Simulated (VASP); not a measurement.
# YSi2Ru2 (I4/mmm) in VASP: single point with r2SCAN

Aim: the single point of YSi2Ru2 with r2SCAN.

Program: VASP 6.6.1. These are calculated values, not measurements. Logs are shortened: lines on timing, memory, paths and dates and some standing lists are left out, and cuts for length are marked.

### 1 The cell of the first run

Symmetry: I4/mmm, No. 139, tetragonal system. Conventional cell: a = 4.080 Å, b = 4.080 Å, c = 9.348 Å, α = 90.00°, β = 90.00°, γ = 90.00°. Y (site symmetry 4/mmm) has 8 Ru at 3.10 Å and 10 Si at 3.13 to 3.46 Å and 4 Y at 4.08 Å within 4.1 Å. Within 3.2 Å of Si (site symmetry 4mm) lie 4 Ru at 2.33 Å and 1 Si at 2.42 Å and 4 Y at 3.13 Å. Ru (site symmetry -4m2) has 4 Si at 2.33 Å and 4 Ru at 2.89 Å and 4 Y at 3.10 Å within 3.2 Å.

### 2 Single point, r2SCAN

Input file POSCAR:

```
YSi2Ru2
1.0
   -2.0400190900      2.0400190900      4.6741796800
    2.0400190900     -2.0400190900      4.6741796800
    2.0400190900      2.0400190900     -4.6741796800
Y Si Ru
1 2 2
Direct
    0.0000000000      0.0000000000      0.0000000000
    0.3704363205      0.3704363205      0.0000000000
    0.6295636795      0.6295636795      0.0000000000
    0.7500000000      0.2500000000      0.5000000000
    0.2500000000      0.7500000000      0.5000000000
```

Input file INCAR.step1:

```
SYSTEM = YSi2Ru2
PREC     = Accurate       ! precision mode
ENCUT    = 520            ! plane-wave cutoff, eV
ISMEAR   = -1             ! smearing method
SIGMA    = 0.1            ! smearing width, eV
LREAL    = .FALSE.        ! projectors in reciprocal space
LASPH    = .TRUE.         ! aspherical terms in the spheres
NELM     = 100            ! most SCF steps
NBANDS   = 32             ! bands
GGA      = PE             ! functional
ALGO     = Normal         ! electronic algorithm
EDIFF    = 1E-4           ! SCF threshold, eV
LWAVE    = .TRUE.         ! write WAVECAR
LCHARG   = .FALSE.        ! write CHGCAR
```

Input file INCAR.step2:

```
SYSTEM = YSi2Ru2
PREC     = Accurate       ! precision mode
ENCUT    = 520            ! plane-wave cutoff, eV
EDIFF    = 1E-6           ! SCF threshold, eV
ISMEAR   = -1             ! smearing method
SIGMA    = 0.1            ! smearing width, eV
LREAL    = .FALSE.        ! projectors in reciprocal space
LASPH    = .TRUE.         ! aspherical terms in the spheres
NELM     = 100            ! most SCF steps
ALGO     = Normal         ! electronic algorithm
ISIF     = 2              ! what is computed and relaxed
LWAVE    = .FALSE.        ! write WAVECAR
LCHARG   = .FALSE.        ! write CHGCAR
METAGGA  = R2SCAN         ! meta-GGA
LMIXTAU  = .TRUE.       
NBANDS   = 32             ! bands
ISTART   = 1
```

Input file KPOINTS:

```
regular mesh
0
G
  11 11 11
  0 0 0
```

Potentials or basis: VASP PAW PBE potentials, release 64 (Y_sv, Si, Ru_pv).

Launch:

```
cat potpaw_PBE.64/Y_sv/POTCAR potpaw_PBE.64/Si/POTCAR potpaw_PBE.64/Ru_pv/POTCAR > POTCAR
cp INCAR.step1 INCAR
mpirun -np 1 vasp_std > vasp.out
cp INCAR.step2 INCAR
mpirun -np 1 vasp_std > vasp.out
```

OUTCAR:

```text
SYSTEM = YSi2Ru2
   PREC = Accurate
   ENCUT = 520
   EDIFF = 1E-6
   ISMEAR = -1
   LREAL = .FALSE.
   LASPH = .TRUE.
   NELM = 100
   ISIF = 2
   METAGGA = R2SCAN
   ISTART = 1

 ion  position               nearest neighbor table
   1  0.000  0.000  0.000-   4 3.10   5 3.10   4 3.10   5 3.10   4 3.10   5 3.10   4 3.10   5 3.10
                             3 3.13   3 3.13   2 3.13   2 3.13   3 3.13   2 3.13   3 3.13   2 3.13
   2  0.370  0.370  0.000-   4 2.33   5 2.33   5 2.33   4 2.33   3 2.42   1 3.13   1 3.13   1 3.13
                             1 3.13   1 3.46
   3  0.630  0.630  0.000-   5 2.33   4 2.33   4 2.33   5 2.33   2 2.42   1 3.13   1 3.13   1 3.13
                             1 3.13   1 3.46
   4  0.750  0.250  0.500-   2 2.33   3 2.33   2 2.33   3 2.33   5 2.89   5 2.89   5 2.89   5 2.89
                             1 3.10   1 3.10   1 3.10   1 3.10
   5  0.250  0.750  0.500-   2 2.33   3 2.33   2 2.33   3 2.33   4 2.89   4 2.89   4 2.89   4 2.89
                             1 3.10   1 3.10   1 3.10   1 3.10

  LATTYP: Found a body centered tetragonal cell.
 ALAT       =     4.0800381800
 C/A-ratio  =     2.2912431079

  Lattice vectors:

 A1 = (  -2.0400190900,   2.0400190900,   4.6741796800)
 A2 = (   2.0400190900,  -2.0400190900,   4.6741796800)
 A3 = (   2.0400190900,   2.0400190900,  -4.6741796800)

Analysis of symmetry for initial positions (statically):
=====================================================================
 Subroutine PRICEL returns:
 Original cell was already a primitive cell.

 Routine SETGRP: Setting up the symmetry group for a
 body centered tetragonal supercell.

 Subroutine GETGRP returns: Found 16 space group operations
 (whereof 16 operations were pure point group operations)
 out of a pool of 16 trial point group operations.

The static configuration has the point symmetry D_4h.

Analysis of symmetry for dynamics (positions and initial velocities):
=====================================================================
 Subroutine PRICEL returns:
 Original cell was already a primitive cell.

 Routine SETGRP: Setting up the symmetry group for a
 body centered tetragonal supercell.

 Subroutine GETGRP returns: Found 16 space group operations
 (whereof 16 operations were pure point group operations)
 out of a pool of 16 trial point group operations.

The dynamic configuration has the point symmetry D_4h.

 Subroutine INISYM returns: Found 16 space group operations
 (whereof 16 operations are pure point group operations),
 and found     1 'primitive' translations

----------------------------------------------------------------------------------------

                                     Primitive cell

  volume of cell :      77.8097

  direct lattice vectors                    reciprocal lattice vectors
    -2.040019090  2.040019090  4.674179680     0.000000000  0.245095746  0.106970642
     2.040019090 -2.040019090  4.674179680     0.245095746  0.000000000  0.106970642
     2.040019090  2.040019090 -4.674179680     0.245095746  0.245095746  0.000000000

  length of vectors
     5.492841838  5.492841838  5.492841838     0.267422218  0.267422218  0.346617728

  position of ions in fractional coordinates (direct lattice)
     0.000000000  0.000000000  0.000000000
     0.370436320  0.370436320  0.000000000
     0.629563680  0.629563680  0.000000000
     0.750000000  0.250000000  0.500000000
     0.250000000  0.750000000  0.500000000

  ion indices of the primitive-cell ions
   primitive index   ion index
                 1           1
                 2           2
                 3           3
                 4           4
                 5           5

----------------------------------------------------------------------------------------

 KPOINTS: regular mesh

Automatic generation of k-mesh.
 Grid dimensions read from file:
 generate k-points for:   11   11   11

 Generating k-lattice:

  Cartesian coordinates                     Fractional coordinates (reciprocal lattice)
     0.000000000  0.022281431  0.009724604     0.090909091 -0.000000000  0.000000000
     0.022281431  0.000000000  0.009724604    -0.000000000  0.090909091  0.000000000
     0.022281431  0.022281431  0.000000000     0.000000000  0.000000000  0.090909091

  Length of vectors
     0.024311111  0.024311111  0.031510703

  Shift w.r.t. Gamma in fractional coordinates (k-lattice)
     0.000000000  0.000000000  0.000000000

 Subroutine IBZKPT returns following result:
 ===========================================

 Found    126 irreducible k-points:

 Following reciprocal coordinates:
            Coordinates               Weight
  0.000000  0.000000  0.000000      1.000000
  0.090909 -0.000000  0.000000      8.000000
  0.181818  0.000000  0.000000      8.000000
  0.272727  0.000000 -0.000000      8.000000
  0.363636  0.000000 -0.000000      8.000000
  0.454545  0.000000 -0.000000      8.000000
[... 16 lines left out ...]
 -0.272727  0.181818  0.000000     16.000000
 -0.181818  0.181818  0.000000      4.000000
 [... further k-points ...]
   k-points           NKPTS =    126   k-points in BZ     NKDIM =    126   number of bands    NBANDS=     32
   number of dos      NEDOS =    301   number of ions     NIONS =      5
   total plane-waves  NPLWV =  74088
   dimension x,y,z NGX =    42 NGY =   42 NGZ =   42
   dimension x,y,z NGXF=    84 NGYF=   84 NGZF=   84
   ions per type =               1   2   2
   NGX,Y,Z   is equivalent  to a cutoff of  12.71, 12.71, 12.71 a.u.
   NGXF,Y,Z  is equivalent  to a cutoff of  25.42, 25.42, 25.42 a.u.
 SYSTEM =  YSi2Ru2
   PREC   = accura    normal or accurate (medium, high low for compatibility)
   ISTART =      1    job   : 0-new  1-cont  2-samecut
   ICHARG =      0    charge: 1-file 2-atom 10-const
   ISPIN  =      1    spin polarized calculation?
   LNONCOLLINEAR =      F non collinear calculations
   LSORBIT =      F    spin-orbit coupling
   LASPH  =      T    aspherical Exc in radial PAW
   ENCUT  =  520.0 eV  38.22 Ry    6.18 a.u.  10.21 10.21 10.21*2*pi/ulx,y,z
   NELM   =    100;   NELMIN=  2; NELMDL=  0     # of ELM steps
   EDIFF  = 0.1E-05   stopping-criterion for ELM
   LREAL  =      F    real-space projection
   EDIFFG = 0.1E-04   stopping-criterion for IOM
   NSW    =      0    number of steps for IOM
   IBRION =     -1    ionic relax: 0-MD 1-quasi-New 2-CG
   NFREE  =      0    steps in history (QN), initial steepest desc. (CG)
   ISIF   =      2    stress and relaxation
   ISYM   =      2    0-nonsym 1-usesym 2-fastsym
   POTIM  = 0.5000    time-step for ionic-motion
   TEBEG  =    0.0;   TEEND  =   0.0 temperature during run
   PSTRESS=    0.0 pullay stress
   NELECT =      47.0000    total number of electrons
   NUPDOWN=      -1.0000    fix difference up-down
   EMIN   =  10.00;   EMAX   =-10.00  energy-range for DOS
   EFERMI =   0.00;   METHOD = LEGACY
   ISMEAR =    -1;   SIGMA  =   0.10  broadening in eV -4-tet -1-fermi 0-gaus
   EFERMI_NEDOS =   21; number of points for ismear=-14 and -15
   IALGO  =     38    algorithm
   IMIX   =      4    mixing-type and parameters
     AMIX     =   0.40;   BMIX     =  1.00
     AMIX_MAG =   1.60;   BMIX_MAG =  1.00
  volume/ion in A,a.u.               =      15.56       105.02
  Fermi-wavevector in a.u.,A,eV,Ry     =   1.383873  2.615140 26.056570  1.915104
  Thomas-Fermi vector in A             =   2.508430
   LORBIT       =      0    0 simple, 1 ext, 2 COOP (PROOUT), +10 PAW based schemes
   METAGGA = R2SCAN    functional components
   LHFCALC =     F    Hartree Fock is set to
   AEXX    =    0.0000 exact exchange contribution
   IVDW    =     0    specifies the selected vdW correction
   LEPSILON=     F    determine dielectric tensor
   LRPA    =     F    only Hartree local field effects (RPA)
 non-spin polarized calculation
  energy-cutoff  :      520.00
  volume of cell :       77.81
 maximum number of plane-waves:      2114
 NGX is ok and might be reduce to    42
   NGX = 21   NGY = 21   NGZ = 21

 number of electron      46.9999994 magnetization

 Free energy of the ion-electron system (eV)
  ---------------------------------------------------
  ext. energy  EPLUGINS =         0.00000000
  ---------------------------------------------------
  free energy    TOTEN  =       -93.42440441 eV

  energy without entropy =      -93.34893802  energy(sigma->0) =      -93.38667122

 E-fermi :   9.1704     XC(G=0): -12.9343

 val. band max:        9.1693196409   @ k =  -0.0909  -0.1818   0.0909
 cond. band min:       9.1708617045   @ k =  -0.4545  -0.4545   0.0909
 fundamental gap:      0.0015420636
 Fermi energy:         9.1703723071

 k-point     1 :       0.0000    0.0000    0.0000
  band No.  band energies     occupation
      1     -34.5118      2.00000
      2     -34.5045      2.00000
      3     -34.5045      2.00000
      4     -34.2627      2.00000
      5     -34.2116      2.00000
      6     -34.2116      2.00000
[... 24 lines left out ...]
     31      15.3188      0.00000
     32      16.1242      0.00000

 k-point     2 :       0.0909   -0.0000    0.0000
  band No.  band energies     occupation
      1     -34.5143      2.00000
      2     -34.4990      2.00000
      3     -34.4987      2.00000
      4     -34.2595      2.00000
      5     -34.2176      2.00000
      6     -34.2172      2.00000
[... 24 lines left out ...]
     31      15.5073      0.00000
     32      15.5873      0.00000
[... 733 lines left out ...]
     31      15.5464      0.00000
     32      15.7265      0.00000

 k-point    24 :      -0.1818    0.1818    0.0000
  band No.  band energies     occupation
      1     -34.5197      2.00000
      2     -34.5182      2.00000
      3     -34.4110      2.00000
      4     -34.3013      2.00000
      5     -34.2509      2.00000
      6     -34.2029      2.00000
[... 24 lines left out ...]
     31      15.4509      0.00000
     32      15.6820      0.00000

 [... further k-points ...]

------------------------ aborting loop because EDIFF is reached ----------------------------------------

  FORCE on cell =-STRESS in cart. coord.  units (eV):
  Direction    XX          YY          ZZ          XY          YZ          ZX
  --------------------------------------------------------------------------------------
  -------------------------------------------------------------------------------------
  Total        5.9529782      5.9529782      5.2443720      0.0000000     -0.0000000      0.0000000
  in kB      122.5775729    122.5775729    107.9866855      0.0000000     -0.0000000      0.0000000
  external PRESSURE =     117.7139438 kB  Pullay stress =       0.0000000 kB

 VOLUME and BASIS-vectors are now :
 -----------------------------------------------------------------------------
  energy-cutoff  :      520.00
  volume of cell :       77.81
      direct lattice vectors                 reciprocal lattice vectors
    -2.040019090  2.040019090  4.674179680     0.000000000  0.245095746  0.106970642
     2.040019090 -2.040019090  4.674179680     0.245095746  0.000000000  0.106970642
     2.040019090  2.040019090 -4.674179680     0.245095746  0.245095746  0.000000000

 POSITION                                       TOTAL-FORCE (eV/Angst)
 -----------------------------------------------------------------------------------
      0.00000      0.00000      0.00000        -0.000000     -0.000000     -0.000000
      0.00000      0.00000      3.46297         0.000000      0.000000      0.040268
      0.00000      0.00000      5.88539        -0.000000     -0.000000     -0.040268
     -0.00000      2.04002      2.33709        -0.000000     -0.000000     -0.000000
      2.04002     -0.00000      2.33709        -0.000000     -0.000000     -0.000000
 -----------------------------------------------------------------------------------
    total drift:                               -0.000000     -0.000000     -0.000000

  FREE ENERGIE OF THE ION-ELECTRON SYSTEM (eV)
  ---------------------------------------------------
  free  energy   TOTEN  =       -93.4244044115 eV

  energy  without entropy=      -93.3489380204  energy(sigma->0) =      -93.38667122
```

Wall time 17 min (1 thread of Intel Xeon Platinum 8559C (Emerald Rapids), shared host); peak memory 0.52 GiB.

Results:

```
Free energy            : -93.4244 eV
Pressure               : 11.8 GPa
Largest force          : 0.040 eV/Å
Band gap on the k mesh : zero (an odd number of electrons rules out a gap without spin polarisation)
```

Forces in eV/Å, atoms in the order of the input:
```
Y    0.000  0.000  0.000
Si   0.000  0.000  0.040
Si   0.000  0.000 -0.040
Ru   0.000  0.000  0.000
Ru   0.000  0.000  0.000
```

Stress tensor (GPa, compression positive):
```
12.26  0.00  0.00
 0.00 12.26  0.00
 0.00  0.00 10.80
```

Caveat: the cell stands under pressure; the PAW data sets were made with another functional, which shifts forces and pressure a little.
